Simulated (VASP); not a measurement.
# CsMgF3 (P4/mmm) in VASP: single point with PBEsol+D4

Aim: the single point of CsMgF3 with PBEsol+D4.

Everything below comes from runs of VASP 6.6.1. Logs are shortened: lines on timing, memory, paths and dates and some standing lists are left out, and cuts for length are marked.

## (1) The cell of the first run

The structure is tetragonal, space group P4/mmm (No. 123). Conventional cell: a = 4.197 Å, b = 4.197 Å, c = 4.365 Å, α = 90.00°, β = 90.00°, γ = 90.00°. Within 3.9 Å of Cs (site symmetry 4/mmm) lie 12 F at 2.97 to 3.03 Å and 8 Mg at 3.68 Å. Within 2.8 Å of Mg (site symmetry 4/mmm) lie 6 F at 2.10 to 2.18 Å. Within 2.8 Å of F (site symmetry mmm) lie 2 Mg at 2.10 Å. F (site symmetry 4/mmm) has 2 Mg at 2.18 Å and 4 Cs at 2.97 Å and 8 F at 3.03 Å within 3.1 Å.

## (2) Single point, PBEsol+D4

File INCAR:

```
PREC     = Accurate       # precision mode
ENCUT    = 600            # plane-wave cutoff, eV
EDIFF    = 1E-6           # SCF threshold, eV
ISMEAR   = -1             # smearing method
SIGMA    = 0.05           # smearing width, eV
LREAL    = F              # projectors in reciprocal space
LASPH    = T              # aspherical terms in the spheres
NELM     = 120            # most SCF steps
ALGO     = Normal         # electronic algorithm
ISIF     = 2              # what is computed and relaxed
LWAVE    = F              # write WAVECAR
LCHARG   = T              # write CHGCAR
GGA      = PS             # functional
IVDW     = 13             # dispersion correction
LELF     = T              # ELF
LVHAR    = T            
NBANDS   = 24             # bands
GGA_COMPAT= F
```

File KPOINTS:

```
Automatic mesh
0
Gamma
  5 5 5
```

File POSCAR:

```
CsMgF3
1.0
    4.1970759823      0.0000000000      0.0000000000
    0.0000000000      4.1970759823      0.0000000000
    0.0000000000      0.0000000000      4.3649590216
Cs Mg F
1 1 3
Direct
    0.0000000000      0.0000000000      0.0000000000
    0.5000000000      0.5000000000      0.5000000000
    0.0000000000      0.5000000000      0.5000000000
    0.5000000000      0.0000000000      0.5000000000
    0.5000000000      0.5000000000      0.0000000000
```

Potentials or basis: VASP PAW PBE potentials, release 64 (Cs_sv, Mg, F).

Command:

```sh
$ cat potpaw_PBE.64/Cs_sv/POTCAR potpaw_PBE.64/Mg/POTCAR potpaw_PBE.64/F/POTCAR > POTCAR
$ mpirun -np 1 vasp_std > vasp.out
```

OUTCAR:

```text
PREC = Accurate
   ENCUT = 600
   EDIFF = 1E-6
   ISMEAR = -1
   LREAL = F
   LASPH = T
   NELM = 120
   ISIF = 2
   GGA = PS
   IVDW = 13

 ion  position               nearest neighbor table
   1  0.000  0.000  0.000-
   2  0.500  0.500  0.500-   3 2.10   4 2.10   4 2.10   3 2.10   5 2.18   5 2.18
   3  0.000  0.500  0.500-   2 2.10   2 2.10
   4  0.500  0.000  0.500-   2 2.10   2 2.10
   5  0.500  0.500  0.000-   2 2.18   2 2.18

  LATTYP: Found a simple tetragonal cell.
 ALAT       =     4.1970759823
 C/A-ratio  =     1.0400000000

  Lattice vectors:

 A1 = (   4.1970759823,   0.0000000000,   0.0000000000)
 A2 = (   0.0000000000,   4.1970759823,   0.0000000000)
 A3 = (   0.0000000000,   0.0000000000,   4.3649590216)

Analysis of symmetry for initial positions (statically):
=====================================================================
 Subroutine PRICEL returns:
 Original cell was already a primitive cell.

 Routine SETGRP: Setting up the symmetry group for a
 simple tetragonal supercell.

 Subroutine GETGRP returns: Found 16 space group operations
 (whereof 16 operations were pure point group operations)
 out of a pool of 16 trial point group operations.

The static configuration has the point symmetry D_4h.

Analysis of symmetry for dynamics (positions and initial velocities):
=====================================================================
 Subroutine PRICEL returns:
 Original cell was already a primitive cell.

 Routine SETGRP: Setting up the symmetry group for a
 simple tetragonal supercell.

 Subroutine GETGRP returns: Found 16 space group operations
 (whereof 16 operations were pure point group operations)
 out of a pool of 16 trial point group operations.

The dynamic configuration has the point symmetry D_4h.

 Subroutine INISYM returns: Found 16 space group operations
 (whereof 16 operations are pure point group operations),
 and found     1 'primitive' translations

----------------------------------------------------------------------------------------

                                     Primitive cell

  volume of cell :      76.8907

  direct lattice vectors                    reciprocal lattice vectors
     4.197075982  0.000000000  0.000000000     0.238261114  0.000000000  0.000000000
     0.000000000  4.197075982  0.000000000     0.000000000  0.238261114  0.000000000
     0.000000000  0.000000000  4.364959022     0.000000000  0.000000000  0.229097225

  length of vectors
     4.197075982  4.197075982  4.364959022     0.238261114  0.238261114  0.229097225

  position of ions in fractional coordinates (direct lattice)
     0.000000000  0.000000000  0.000000000
     0.500000000  0.500000000  0.500000000
     0.000000000  0.500000000  0.500000000
     0.500000000  0.000000000  0.500000000
     0.500000000  0.500000000  0.000000000

  ion indices of the primitive-cell ions
   primitive index   ion index
                 1           1
                 2           2
                 3           3
                 4           4
                 5           5

----------------------------------------------------------------------------------------

 KPOINTS: Automatic mesh

Automatic generation of k-mesh.
 Grid dimensions read from file:
 generate k-points for:    5    5    5

 Generating k-lattice:

  Cartesian coordinates                     Fractional coordinates (reciprocal lattice)
     0.047652223  0.000000000  0.000000000     0.200000000  0.000000000  0.000000000
     0.000000000  0.047652223  0.000000000     0.000000000  0.200000000  0.000000000
     0.000000000  0.000000000  0.045819445     0.000000000  0.000000000  0.200000000

  Length of vectors
     0.047652223  0.047652223  0.045819445

  Shift w.r.t. Gamma in fractional coordinates (k-lattice)
     0.000000000  0.000000000  0.000000000

 Subroutine IBZKPT returns following result:
 ===========================================

 Found     18 irreducible k-points:

 Following reciprocal coordinates:
            Coordinates               Weight
  0.000000  0.000000  0.000000      1.000000
  0.200000  0.000000  0.000000      4.000000
  0.400000  0.000000  0.000000      4.000000
  0.200000  0.200000  0.000000      4.000000
  0.400000  0.200000  0.000000      8.000000
  0.400000  0.400000  0.000000      4.000000
[... 10 lines left out ...]
  0.400000  0.200000  0.400000     16.000000
  0.400000  0.400000  0.400000      8.000000
   k-points           NKPTS =     18   k-points in BZ     NKDIM =     18   number of bands    NBANDS=     24
   number of dos      NEDOS =    301   number of ions     NIONS =      5
   total plane-waves  NPLWV =  46656
   dimension x,y,z NGX =    36 NGY =   36 NGZ =   36
   dimension x,y,z NGXF=    72 NGYF=   72 NGZF=   72
   ions per type =               1   1   3
   NGX,Y,Z   is equivalent  to a cutoff of  14.26, 14.26, 13.71 a.u.
   NGXF,Y,Z  is equivalent  to a cutoff of  28.52, 28.52, 27.42 a.u.
 SYSTEM =  unknown system
   PREC   = accura    normal or accurate (medium, high low for compatibility)
   ISTART =      0    job   : 0-new  1-cont  2-samecut
   ICHARG =      2    charge: 1-file 2-atom 10-const
   ISPIN  =      1    spin polarized calculation?
   LNONCOLLINEAR =      F non collinear calculations
   LSORBIT =      F    spin-orbit coupling
   LASPH  =      T    aspherical Exc in radial PAW
   ENCUT  =  600.0 eV  44.10 Ry    6.64 a.u.   8.38  8.38  8.72*2*pi/ulx,y,z
   NELM   =    120;   NELMIN=  2; NELMDL= -5     # of ELM steps
   EDIFF  = 0.1E-05   stopping-criterion for ELM
   LREAL  =      F    real-space projection
   EDIFFG = 0.1E-04   stopping-criterion for IOM
   NSW    =      0    number of steps for IOM
   IBRION =     -1    ionic relax: 0-MD 1-quasi-New 2-CG
   NFREE  =      0    steps in history (QN), initial steepest desc. (CG)
   ISIF   =      2    stress and relaxation
   ISYM   =      2    0-nonsym 1-usesym 2-fastsym
   POTIM  = 0.5000    time-step for ionic-motion
   TEBEG  =    0.0;   TEEND  =   0.0 temperature during run
   PSTRESS=    0.0 pullay stress
   NELECT =      32.0000    total number of electrons
   NUPDOWN=      -1.0000    fix difference up-down
   EMIN   =  10.00;   EMAX   =-10.00  energy-range for DOS
   EFERMI =   0.00;   METHOD = LEGACY
   ISMEAR =    -1;   SIGMA  =   0.05  broadening in eV -4-tet -1-fermi 0-gaus
   EFERMI_NEDOS =   21; number of points for ismear=-14 and -15
   IALGO  =     38    algorithm
   IMIX   =      4    mixing-type and parameters
     AMIX     =   0.40;   BMIX     =  1.00
     AMIX_MAG =   1.60;   BMIX_MAG =  1.00
  volume/ion in A,a.u.               =      15.38       103.78
  Fermi-wavevector in a.u.,A,eV,Ry     =   1.222269  2.309754 20.326316  1.493942
  Thomas-Fermi vector in A             =   2.357422
   LORBIT       =      0    0 simple, 1 ext, 2 COOP (PROOUT), +10 PAW based schemes
   GGA     = PS    functional components
   LHFCALC =     F    Hartree Fock is set to
   AEXX    =    0.0000 exact exchange contribution
   IVDW    =    13    specifies the selected vdW correction
   LEPSILON=     F    determine dielectric tensor
   LRPA    =     F    only Hartree local field effects (RPA)
 non-spin polarized calculation
  energy-cutoff  :      600.00
  volume of cell :       76.89
 maximum number of plane-waves:      2590
 NGX is ok and might be reduce to    36
   NGX = 17   NGY = 17   NGZ = 17

 number of electron      32.0000014 magnetization

 Free energy of the ion-electron system (eV)
  ---------------------------------------------------
  ext. energy  EPLUGINS =         0.00000000
  ---------------------------------------------------
  free energy    TOTEN  =       -24.56533663 eV

  energy without entropy =      -24.56533663  energy(sigma->0) =      -24.56533663

 E-fermi :  -0.0796     XC(G=0):  -9.8939

 val. band max:       -1.2047086140   @ k =   0.2000   0.2000   0.0000
 cond. band min:       5.2583515864   @ k =   0.0000   0.0000   0.0000
 fundamental gap:      6.4630602004
 Fermi energy:        -0.0796393946

 k-point     1 :       0.0000    0.0000    0.0000
  band No.  band energies     occupation
      1     -21.1203      2.00000
      2     -20.5655      2.00000
      3     -20.4314      2.00000
      4     -17.8999      2.00000
      5      -5.5207      2.00000
      6      -5.3770      2.00000
[... 16 lines left out ...]
     23      11.6239      0.00000
     24      13.4947      0.00000

 k-point     2 :       0.2000    0.0000    0.0000
  band No.  band energies     occupation
      1     -21.0532      2.00000
      2     -20.5977      2.00000
      3     -20.4327      2.00000
      4     -17.9332      2.00000
      5      -5.3816      2.00000
      6      -5.3324      2.00000
[... 16 lines left out ...]
     23      11.4455      0.00000
     24      13.8234      0.00000

 k-point     3 :       0.4000    0.0000    0.0000
  band No.  band energies     occupation
      1     -20.8909      2.00000
      2     -20.7045      2.00000
      3     -20.4334      2.00000
      4     -17.9874      2.00000
      5      -5.2461      2.00000
      6      -5.0958      2.00000
[... 16 lines left out ...]
     23      12.0470      0.00000
     24      14.0616      0.00000
[... 352 lines left out ...]
 k-point    17 :       0.4000    0.2000    0.4000
  band No.  band energies     occupation
      1     -20.7770      2.00000
      2     -20.6778      2.00000
      3     -20.4941      2.00000
      4     -18.0053      2.00000
      5      -5.7162      2.00000
      6      -5.6280      2.00000
[... 16 lines left out ...]
     23      11.9158      0.00000
     24      13.2063      0.00000

 k-point    18 :       0.4000    0.4000    0.4000
  band No.  band energies     occupation
      1     -20.7310      2.00000
      2     -20.6931      2.00000
      3     -20.4892      2.00000
      4     -17.9747      2.00000
      5      -5.9719      2.00000
      6      -5.9130      2.00000
[... 16 lines left out ...]
     23      12.5530      0.00000
     24      14.2219      0.00000

------------------------ aborting loop because EDIFF is reached ----------------------------------------

  DFT-D4 for vdW energy calculation

  Edisp (eV):   -0.28453

  FORCE on cell =-STRESS in cart. coord.  units (eV):
  Direction    XX          YY          ZZ          XY          YZ          ZX
  --------------------------------------------------------------------------------------
  -------------------------------------------------------------------------------------
  Total      -1.68447    -1.68447    -2.44986     0.00000    -0.00000     0.00000
  in kB     -35.09936   -35.09936   -51.04801     0.00000    -0.00000     0.00000
  external pressure =      -40.42 kB  Pullay stress =        0.00 kB

 VOLUME and BASIS-vectors are now :
 -----------------------------------------------------------------------------
  energy-cutoff  :      600.00
  volume of cell :       76.89
      direct lattice vectors                 reciprocal lattice vectors
     4.197075982  0.000000000  0.000000000     0.238261114  0.000000000  0.000000000
     0.000000000  4.197075982  0.000000000     0.000000000  0.238261114  0.000000000
     0.000000000  0.000000000  4.364959022     0.000000000  0.000000000  0.229097225

 POSITION                                       TOTAL-FORCE (eV/Angst)
 -----------------------------------------------------------------------------------
      0.00000      0.00000      0.00000         0.000000      0.000000      0.000000
      2.09854      2.09854      2.18248         0.000000      0.000000      0.000000
      0.00000      2.09854      2.18248         0.000000      0.000000      0.000000
      2.09854      0.00000      2.18248         0.000000      0.000000      0.000000
      2.09854      2.09854      0.00000         0.000000      0.000000      0.000000
 -----------------------------------------------------------------------------------
    total drift:                                0.000000      0.000000      0.000000

  FREE ENERGIE OF THE ION-ELECTRON SYSTEM (eV)
  ---------------------------------------------------
  free  energy   TOTEN  =       -24.8498696562 eV

  energy  without entropy=      -24.8498696562  energy(sigma->0) =      -24.84986966
```

It took 57 s on 1 thread of Intel Xeon 8481C, shared host; peak memory 0.22 GiB.

What came out:

| Quantity | Value |
| --- | --- |
| Free energy | -24.8499 eV |
| Pressure | -4.0 GPa |
| Band gap on the k mesh | 6.46 eV (least direct gap 6.47 eV) |
| Dispersion energy per atom | -0.057 eV |

Stress tensor (GPa, compression positive):
```
-3.51  0.00  0.00
 0.00 -3.51  0.00
 0.00  0.00 -5.10
```

Caveat: the cell stands under tension; the PAW data sets were made with another functional, which shifts forces and pressure a little; spin-orbit coupling is left out, which moves the levels of the heavy elements.
